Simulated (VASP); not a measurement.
# In31RuO48 (a cell with a defect) in VASP: single point with r2SCAN

Aim: the single point of In31RuO48 (a cell with a defect) with r2SCAN.

All numbers are computed with VASP 6.6.1; they aren't measurements. Logs are shortened: lines on timing, memory, paths and dates and some standing lists are left out, and cuts for length are marked.

**1. The cell of the first run**

The cell holds a defect, 80 atoms: a = 10.289 Å, b = 10.289 Å, c = 10.289 Å, α = 90.00°, β = 90.00°, γ = 90.00°.

**2. Single point, r2SCAN**

POSCAR reads:

```
In31RuO48
1.0
   10.2885650289      0.0000000000      0.0000000000
    0.0000000000     10.2885650289      0.0000000000
    0.0000000000      0.0000000000     10.2885650289
In Ru O
31 1 48
Direct
    0.0014525973      0.7505865912      0.5312441234
    0.4998617675      0.2505205399      0.0334513705
   -0.0014219770      0.2500077304      0.4677848843
    0.5002332351      0.7508023148      0.9669867663
    0.2484642233      0.7520047639      0.2516166507
    0.7484263861      0.2490904253      0.7510771778
    0.2478388471      0.2521139274      0.7505584706
    0.7481060870      0.7501073100      0.2497942374
    0.0346225908      0.5022508244      0.2515506915
    0.5334303315      0.0010791361      0.7507958625
    0.4667584860      0.0002165634      0.2501776472
    0.9650477357      0.4972462697      0.7486411516
   -0.0008435267      0.7507942385      0.0341943997
    0.5007610570      0.2500322016      0.5333945995
   -0.0004877776      0.2505204600      0.9677210318
    0.4979203220      0.7505440189      0.4699538426
    0.2496733654      0.0353626426      0.5005815380
    0.7496862926      0.5329100148      0.0005910796
    0.0326164693      0.0002394976      0.7509959647
    0.5343124982      0.4972380250      0.2525518121
    0.2509368751      0.7520139364      0.7495241008
    0.7509354376      0.2490754939      0.2501043133
    0.2515246143      0.2520697163      0.2505773959
    0.7512897785      0.7501363839      0.7514050775
    0.4647516201      0.5022729454      0.7495902466
    0.9659471132      0.0010624700      0.2503892994
    0.2496874347      0.4691907000      0.0005835081
    0.7496815568      0.9648178988      0.5005934873
    0.2496944045      0.9672416069      0.0005744722
    0.7496948111      0.4659403716      0.5005877322
    0.7496842490      0.0337950739      0.0005877928
    0.2496572778      0.5318438155      0.5005705726
    0.3894658745      0.1555521297      0.3827472344
    0.8928632986      0.6528075260      0.8809206880
    0.1586601913      0.3941783915      0.3979413183
    0.6546512794      0.8821042828      0.8909570037
    0.3451820174      0.6198895746      0.8896728894
    0.8454523034      0.1162127250      0.3909111148
    0.1099003511      0.1555604931      0.6184202842
    0.6064996822      0.6527850090      0.1202749580
    0.3457250971      0.1190495031      0.1103661675
    0.8503764904      0.6167723863      0.6099579600
    0.3788362903      0.6507241053      0.6119470609
    0.8906432380      0.1549224753      0.1183723512
    0.1177357166      0.1158962510      0.3460096150
    0.6180354676      0.6102326651      0.8454112779
    0.3676542640      0.5985796328      0.3638679641
    0.8814886494      0.1097530115      0.8459792306
    0.3819984035      0.8917883159      0.8453571824
    0.8845712187      0.3893890381      0.3468625262
    0.3894434998      0.8444344296      0.1193941284
    0.8878419137      0.3442842851      0.6185279169
    0.1167349433      0.3936470293      0.8456265239
    0.6171291129      0.8888719357      0.3472194566
    0.1173888563      0.8917670807      0.1558083736
    0.6148093434      0.3894176157      0.6542975346
    0.1205466388      0.6507141848      0.3892303565
    0.6087282303      0.1549237854      0.8828101603
    0.1099512207      0.8444364945      0.8817625022
    0.6115143225      0.3442821409      0.3826510526
    0.3458820872      0.8821870020      0.3907941592
    0.8446072435      0.3814964497      0.8903885392
    0.3407221759      0.3941545197      0.6032233185
    0.8447168076      0.8820986696      0.1102396898
    0.1542119330      0.6198708698      0.1115041394
    0.6539029749      0.1162303736      0.6102791529
    0.1317679337      0.5985854602      0.6373246177
    0.6178763910      0.1097419323      0.1551963169
    0.3877790935      0.3470561579      0.8810850350
    0.8912125089      0.8430454324      0.3808456839
    0.1534734149      0.8822009621      0.6103582977
    0.6547629705      0.3814856123      0.1108007066
    0.1536575310      0.1190652786      0.8907968225
    0.6490463582      0.6167464678      0.3912384626
    0.3816141918      0.1158963410      0.6551536145
    0.8813492556      0.6102280318      0.1557564189
    0.3826325899      0.3936378785      0.1555516332
    0.8822346818      0.8889098462      0.6539687901
    0.1116052725      0.3470362885      0.1200722488
    0.6081756559      0.8430482751      0.6203453764
```

INCAR.step1 reads:

```
SYSTEM = In31RuO48
PREC = Accurate
ENCUT = 580
ISMEAR = -1
SIGMA = 0.01
LREAL = Auto
LASPH = .True.
NELM = 120
NBANDS = 398
NELECT = 706.0
GGA = PE
ALGO = Normal
EDIFF = 1E-5
LWAVE = .True.
LCHARG = .False.
GGA_COMPAT = .False.
NCORE = 4
```

INCAR.step2 reads:

```
SYSTEM = In31RuO48
PREC = Accurate
ENCUT = 580
EDIFF = 1E-6
ISMEAR = -1
SIGMA = 0.01
LREAL = Auto
LASPH = .True.
NELM = 120
ALGO = Normal
ISIF = 2
LWAVE = .False.
LCHARG = .True.
METAGGA = R2SCAN
LMIXTAU = .True.
LELF = .True.
LVHAR = .True.
NBANDS = 398
NELECT = 706.0
ISTART = 1
GGA_COMPAT = .False.
NCORE = 4
```

KPOINTS reads:

```
regular mesh
0
Gamma
  1 1 1
  0 0 0
```

Potentials or basis: VASP PAW PBE potentials, release 64 (In_d, Ru_pv, O).

Run with:

```console
cat potpaw_PBE.64/In_d/POTCAR potpaw_PBE.64/Ru_pv/POTCAR potpaw_PBE.64/O/POTCAR > POTCAR
cp INCAR.step1 INCAR
mpirun -np 4 vasp_gam > vasp.out
cp INCAR.step2 INCAR
mpirun -np 4 vasp_gam > vasp.out
```

OUTCAR:

```text
SYSTEM = In31RuO48
   PREC = Accurate
   ENCUT = 580
   EDIFF = 1E-6
   ISMEAR = -1
   LREAL = Auto
   LASPH = .True.
   NELM = 120
   ISIF = 2
   METAGGA = R2SCAN
   NELECT = 706.0
   ISTART = 1

 ion  position               nearest neighbor table
   1  0.001  0.751  0.531-  70 2.14  57 2.17  71 2.22  42 2.23  78 2.26  67 2.33  21 3.41  28 3.42
                            32 3.42  24 3.43  19 3.44  12 3.45   5 3.84   9 3.86  26 3.89   8 3.90
   2  0.500  0.251  0.033-  58 2.15  69 2.18  41 2.23  72 2.23  68 2.27  77 2.28  23 3.39  22 3.41
                            20 3.41  31 3.42  11 3.42  27 3.44   6 3.87  18 3.89  10 3.89   7 3.90
   3  0.999  0.250  0.468-  52 2.16  39 2.16  45 2.23  50 2.23  38 2.24  35 2.33  22 3.39  30 3.41
                            17 3.42  26 3.42  23 3.43   9 3.44  12 3.87   7 3.88   6 3.89  19 3.90
   4  0.500  0.751  0.967-  51 2.16  40 2.17  36 2.23  37 2.23  46 2.26  49 2.27  21 3.40  24 3.40
                            25 3.42  10 3.42  29 3.42  18 3.43   8 3.87  27 3.89  31 3.90  11 3.90
   5  0.248  0.752  0.252-  57 2.20  61 2.20  55 2.20  51 2.20  65 2.21  47 2.31   9 3.38  11 3.40
                            29 3.40  13 3.40  16 3.41  32 3.42   1 3.84  26 3.87  17 3.88  27 3.89
   6  0.748  0.249  0.751-  58 2.20  52 2.21  48 2.21  62 2.21  66 2.22  56 2.23  10 3.38  12 3.39
                            31 3.39  14 3.39  30 3.41  15 3.41   2 3.87  19 3.89  18 3.89   3 3.89
   7  0.248  0.252  0.751-  75 2.20  69 2.20  39 2.20  73 2.21  53 2.21  63 2.31  15 3.39  17 3.40
                            25 3.41  27 3.41  19 3.41  14 3.43  12 3.85   3 3.88   2 3.90  29 3.90
   8  0.748  0.750  0.250-  54 2.20  76 2.21  64 2.21  70 2.21  40 2.21  74 2.24  28 3.40  18 3.40
                            13 3.40  20 3.41  26 3.42  16 3.43   4 3.87  11 3.87  31 3.89   1 3.90
   9  0.035  0.502  0.252-  76 2.17  50 2.17  79 2.24  65 2.25  57 2.26  35 2.27   5 3.38  32 3.40
[... 31 lines left out ...]
  25  0.465  0.502  0.750-  46 2.17  56 2.17  69 2.24  37 2.25  43 2.26  63 2.27  21 3.38  32 3.40
                             7 3.41   4 3.42  27 3.42  14 3.44  16 3.86  24 3.90  30 3.91   6 3.91
  26  0.966  0.001  0.250-  55 2.15  45 2.19  44 2.23  38 2.24  70 2.24  64 2.27  22 3.38  31 3.42
                             3 3.42   8 3.42  13 3.42  28 3.42   5 3.87   1 3.89  15 3.89  29 3.91
  27  0.250  0.469  0.001-  65 2.16  37 2.16  53 2.24  77 2.24  79 2.26  69 2.26   7 3.41  23 3.41
                             9 3.42  25 3.42   2 3.44  15 3.44   5 3.89  21 3.89  13 3.89   4 3.89
  28  0.750  0.965  0.501-  38 2.16  66 2.16  78 2.23  54 2.23  80 2.28  70 2.28  24 3.40   8 3.40
                             1 3.42  16 3.42  10 3.42  26 3.42  22 3.90   6 3.90  11 3.90  19 3.90
  29  0.250  0.967  0.001-  41 2.17  73 2.17  49 2.24  55 2.24  59 2.27  51 2.27   5 3.40  21 3.40
                            19 3.42  11 3.42   4 3.42  13 3.42  23 3.90   7 3.90   2 3.90  15 3.90
  30  0.750  0.466  0.501-  74 2.18  42 2.18  56 2.25  50 2.25  52 2.25  60 2.25  12 3.40  20 3.40
                             3 3.41  14 3.41   6 3.41  22 3.41   8 3.90  24 3.90  25 3.91   9 3.91
  31  0.750  0.034  0.001-  36 2.16  64 2.16  68 2.23  48 2.23  58 2.26  44 2.26  22 3.39   6 3.39
                            10 3.42  26 3.42   2 3.42  15 3.42  24 3.88   8 3.89   4 3.90  13 3.90
  32  0.250  0.532  0.501-  67 1.98  47 1.98  35 2.00  63 2.00  57 2.14  43 2.14   9 3.40  25 3.40
                             1 3.42  16 3.42   5 3.42  21 3.42
  33  0.389  0.156  0.383-  14 2.16  23 2.20  11 2.25  17 2.25
  34  0.893  0.653  0.881-  13 2.17  24 2.21  12 2.23  18 2.28
  35  0.159  0.394  0.398-  32 2.00   9 2.27  23 2.31   3 2.33
  36  0.655  0.882  0.891-  31 2.16  24 2.21   4 2.23  10 2.27
  37  0.345  0.620  0.890-  27 2.16  21 2.21   4 2.23  25 2.25
  38  0.845  0.116  0.391-  28 2.16  22 2.22   3 2.24  26 2.24
[... 40 lines left out ...]
  79  0.112  0.347  0.120-  15 2.18  23 2.20   9 2.24  27 2.26
  80  0.608  0.843  0.620-  16 2.14  24 2.21  10 2.24  28 2.28

  LATTYP: Found a simple cubic cell.
 ALAT       =    10.2885650289

  Lattice vectors:

 A1 = (  10.2885650289,   0.0000000000,   0.0000000000)
 A2 = (   0.0000000000,  10.2885650289,   0.0000000000)
 A3 = (   0.0000000000,   0.0000000000,  10.2885650289)

Analysis of symmetry for initial positions (statically):
=====================================================================
 Subroutine PRICEL returns:
 Original cell was already a primitive cell.

 Routine SETGRP: Setting up the symmetry group for a
 simple cubic supercell.
[... 243 lines left out ...]
   ISTART =      1    job   : 0-new  1-cont  2-samecut
   ICHARG =      0    charge: 1-file 2-atom 10-const
   ISPIN  =      1    spin polarized calculation?
   LNONCOLLINEAR =      F non collinear calculations
   LSORBIT =      F    spin-orbit coupling
   LASPH  =      T    aspherical Exc in radial PAW
   ENCUT  =  580.0 eV  42.63 Ry    6.53 a.u.  20.20 20.20 20.20*2*pi/ulx,y,z
   NELM   =    120;   NELMIN=  2; NELMDL=  0     # of ELM steps
   EDIFF  = 0.1E-05   stopping-criterion for ELM
   LREAL  =      T    real-space projection
   EDIFFG = 0.1E-04   stopping-criterion for IOM
   NSW    =      0    number of steps for IOM
   IBRION =     -1    ionic relax: 0-MD 1-quasi-New 2-CG
   NFREE  =      0    steps in history (QN), initial steepest desc. (CG)
   ISIF   =      2    stress and relaxation
   ISYM   =      2    0-nonsym 1-usesym 2-fastsym
   POTIM  = 0.5000    time-step for ionic-motion
   TEBEG  =    0.0;   TEEND  =   0.0 temperature during run
   PSTRESS=    0.0 pullay stress
   NELECT =     706.0000    total number of electrons
   NUPDOWN=      -1.0000    fix difference up-down
   EMIN   =  10.00;   EMAX   =-10.00  energy-range for DOS
   EFERMI =   0.00;   METHOD = LEGACY
   ISMEAR =    -1;   SIGMA  =   0.01  broadening in eV -4-tet -1-fermi 0-gaus
   EFERMI_NEDOS =   21; number of points for ismear=-14 and -15
   IALGO  =     38    algorithm
   IMIX   =      4    mixing-type and parameters
     AMIX     =   0.40;   BMIX     =  1.00
     AMIX_MAG =   1.60;   BMIX_MAG =  1.00
  volume/ion in A,a.u.               =      13.61        91.87
  Fermi-wavevector in a.u.,A,eV,Ry     =   1.416843  2.677444 27.312918  2.007443
  Thomas-Fermi vector in A             =   2.538135
   LORBIT       =      0    0 simple, 1 ext, 2 COOP (PROOUT), +10 PAW based schemes
   METAGGA = R2SCAN    functional components
   LHFCALC =     F    Hartree Fock is set to
   AEXX    =    0.0000 exact exchange contribution
   IVDW    =     0    specifies the selected vdW correction
   LEPSILON=     F    determine dielectric tensor
   LRPA    =     F    only Hartree local field effects (RPA)
 non-spin polarized calculation
  energy-cutoff  :      580.00
  volume of cell :     1089.09
 maximum number of plane-waves:     17253
 NGX is ok and might be reduce to    84
   NGX = 41   NGY = 41   NGZ = 41

 number of electron     705.9999942 magnetization

 Free energy of the ion-electron system (eV)
  ---------------------------------------------------
  ext. energy  EPLUGINS =         0.00000000
  ---------------------------------------------------
  free energy    TOTEN  =     -1149.78501707 eV

  energy without entropy =    -1149.78501707  energy(sigma->0) =    -1149.78501707

 E-fermi :   6.3876     XC(G=0): -11.4809

 val. band max:        6.0003673611   @ k =   0.0000   0.0000   0.0000
 cond. band min:       6.6426752582   @ k =   0.0000   0.0000   0.0000
 fundamental gap:      0.6423078971
 Fermi energy:         6.3875965626

 k-point     1 :       0.0000    0.0000    0.0000
  band No.  band energies     occupation
      1     -38.9031      2.00000
      2     -38.6573      2.00000
      3     -38.1705      2.00000
      4     -13.9293      2.00000
      5     -13.6444      2.00000
      6     -13.5015      2.00000
[... 357 lines left out ...]
    364      10.2696      0.00000
    365      10.2807      0.00000
 [bands above 365 left out]

------------------------ aborting loop because EDIFF is reached ----------------------------------------

  FORCE on cell =-STRESS in cart. coord.  units (eV):
  Direction    XX          YY          ZZ          XY          YZ          ZX
  --------------------------------------------------------------------------------------
  -------------------------------------------------------------------------------------
  Total      -19.5669896    -20.0633219    -20.1599708     -0.0123053     -0.0037704      0.3346559
  in kB      -28.7852613    -29.5154224    -29.6576039     -0.0181025     -0.0055467      0.4923167
  external PRESSURE =     -29.3194292 kB  Pullay stress =       0.0000000 kB

 VOLUME and BASIS-vectors are now :
 -----------------------------------------------------------------------------
  energy-cutoff  :      580.00
  volume of cell :     1089.09
      direct lattice vectors                 reciprocal lattice vectors
    10.288565029  0.000000000  0.000000000     0.097195284  0.000000000  0.000000000
     0.000000000 10.288565029  0.000000000     0.000000000  0.097195284  0.000000000
     0.000000000  0.000000000 10.288565029     0.000000000  0.000000000  0.097195284

 POSITION                                       TOTAL-FORCE (eV/Angst)
 -----------------------------------------------------------------------------------
      0.01495      7.72246      5.46574         0.024264     -0.017102     -0.004726
      5.14286      2.57750      0.34417        -0.002780      0.002632      0.004781
     10.27393      2.57222      4.81284         0.010415      0.011395      0.006939
      5.14668      7.72468      9.94891         0.003198     -0.003981     -0.002932
      2.55634      7.73705      2.58877        -0.011184     -0.018639      0.025502
      7.70023      2.56278      7.72751         0.007547      0.006071      0.000806
[... 72 lines left out ...]
      1.14826      3.57051      1.23537         0.027325      0.022126      0.000708
      6.25725      8.67376      6.38246         0.029769      0.016602     -0.013850
 -----------------------------------------------------------------------------------
    total drift:                               -0.020693      0.028056     -0.014535

  FREE ENERGIE OF THE ION-ELECTRON SYSTEM (eV)
  ---------------------------------------------------
  free  energy   TOTEN  =     -1149.7850170668 eV

  energy  without entropy=    -1149.7850170668  energy(sigma->0) =    -1149.78501707
```

Run time: 22 min. Hardware: 4 MPI ranks of Intel Xeon Platinum 8259CL at 2.50GHz (Skylake/Cascade Lake), shared host; peak memory 0.48 GiB.

Results:

- Free energy: -1149.7850 eV
- Largest force: 0.173 eV/Å

Forces in eV/Å, atoms in the order of the input:
```
In   0.024 -0.017 -0.005
In  -0.003  0.003  0.005
In   0.010  0.011  0.007
In   0.003 -0.004 -0.003
In  -0.011 -0.019  0.026
In   0.008  0.006  0.001
In  -0.001  0.004  0.002
In   0.002  0.007 -0.001
In   0.021  0.000  0.022
In   0.004  0.004  0.004
In  -0.004  0.007  0.002
In   0.004 -0.013  0.002
In  -0.005  0.004  0.002
In  -0.005  0.007 -0.009
In   0.002  0.008 -0.007
In  -0.023 -0.017  0.003
In   0.000  0.004  0.001
In  -0.002 -0.008 -0.001
In   0.003  0.009 -0.002
In  -0.001 -0.017  0.000
In   0.017 -0.014 -0.027
In  -0.011  0.007 -0.005
In  -0.003  0.008  0.005
In  -0.003  0.008 -0.001
In  -0.017 -0.001 -0.023
In  -0.007  0.001 -0.004
In  -0.002 -0.017  0.002
In  -0.004  0.011  0.002
In  -0.001  0.006 -0.001
In   0.000 -0.011 -0.003
In   0.000  0.002 -0.001
Ru   0.004 -0.021  0.002
O   -0.032 -0.017  0.013
O   -0.035 -0.020  0.010
O   -0.081 -0.101 -0.116
O   -0.022  0.011 -0.034
O    0.016 -0.008 -0.051
O    0.023 -0.012 -0.039
O    0.032 -0.015 -0.014
O    0.035 -0.019 -0.008
O    0.025 -0.015  0.032
O    0.031 -0.013  0.029
O    0.098  0.076  0.096
O   -0.038 -0.020 -0.006
O   -0.015  0.039  0.020
O   -0.015  0.035  0.020
O    0.083  0.091 -0.056
O    0.011  0.029  0.019
O    0.012 -0.038  0.016
O    0.019 -0.028  0.018
O   -0.042  0.016 -0.003
O   -0.028  0.021 -0.015
O   -0.019 -0.036  0.012
O   -0.009 -0.035  0.020
O   -0.014 -0.038 -0.015
O   -0.017 -0.030 -0.017
O   -0.100  0.077 -0.097
O    0.039 -0.021  0.007
O    0.042  0.016  0.005
O    0.030  0.022  0.016
O    0.019 -0.004 -0.038
O    0.019  0.009 -0.031
O    0.080 -0.099  0.116
O    0.022  0.011  0.032
O   -0.016 -0.007  0.049
O   -0.022 -0.011  0.038
O   -0.085  0.092  0.056
O   -0.010  0.029 -0.017
O   -0.028  0.022  0.001
O   -0.031  0.017  0.014
O   -0.016 -0.005  0.038
O   -0.019  0.007  0.028
O   -0.027 -0.015 -0.033
O   -0.032 -0.012 -0.028
O    0.015  0.037 -0.019
O    0.015  0.034 -0.017
O    0.018 -0.037 -0.010
O    0.011 -0.036 -0.020
O    0.027  0.022  0.001
O    0.030  0.017 -0.014
```

Levels at points of the mesh, in eV from the Fermi level:
| k point | band 351 | band 352 | band 353 | band 354 | band 355 | band 356 |
| --- | --- | --- | --- | --- | --- | --- |
| (0.00, 0.00, 0.00) | -0.47 | -0.44 | -0.39 | 0.26 | 2.13 | 2.48 |

Caveat: the k points lie up to 0.61 Å⁻¹ apart; the cell carries a net charge on a neutralising background, which shifts energy and pressure; the cell is charged against a uniform background, so pressure and absolute levels hang on convention; the PAW data sets were made with another functional, which shifts forces and pressure a little; spin-orbit coupling is left out, which moves the levels of the heavy elements.
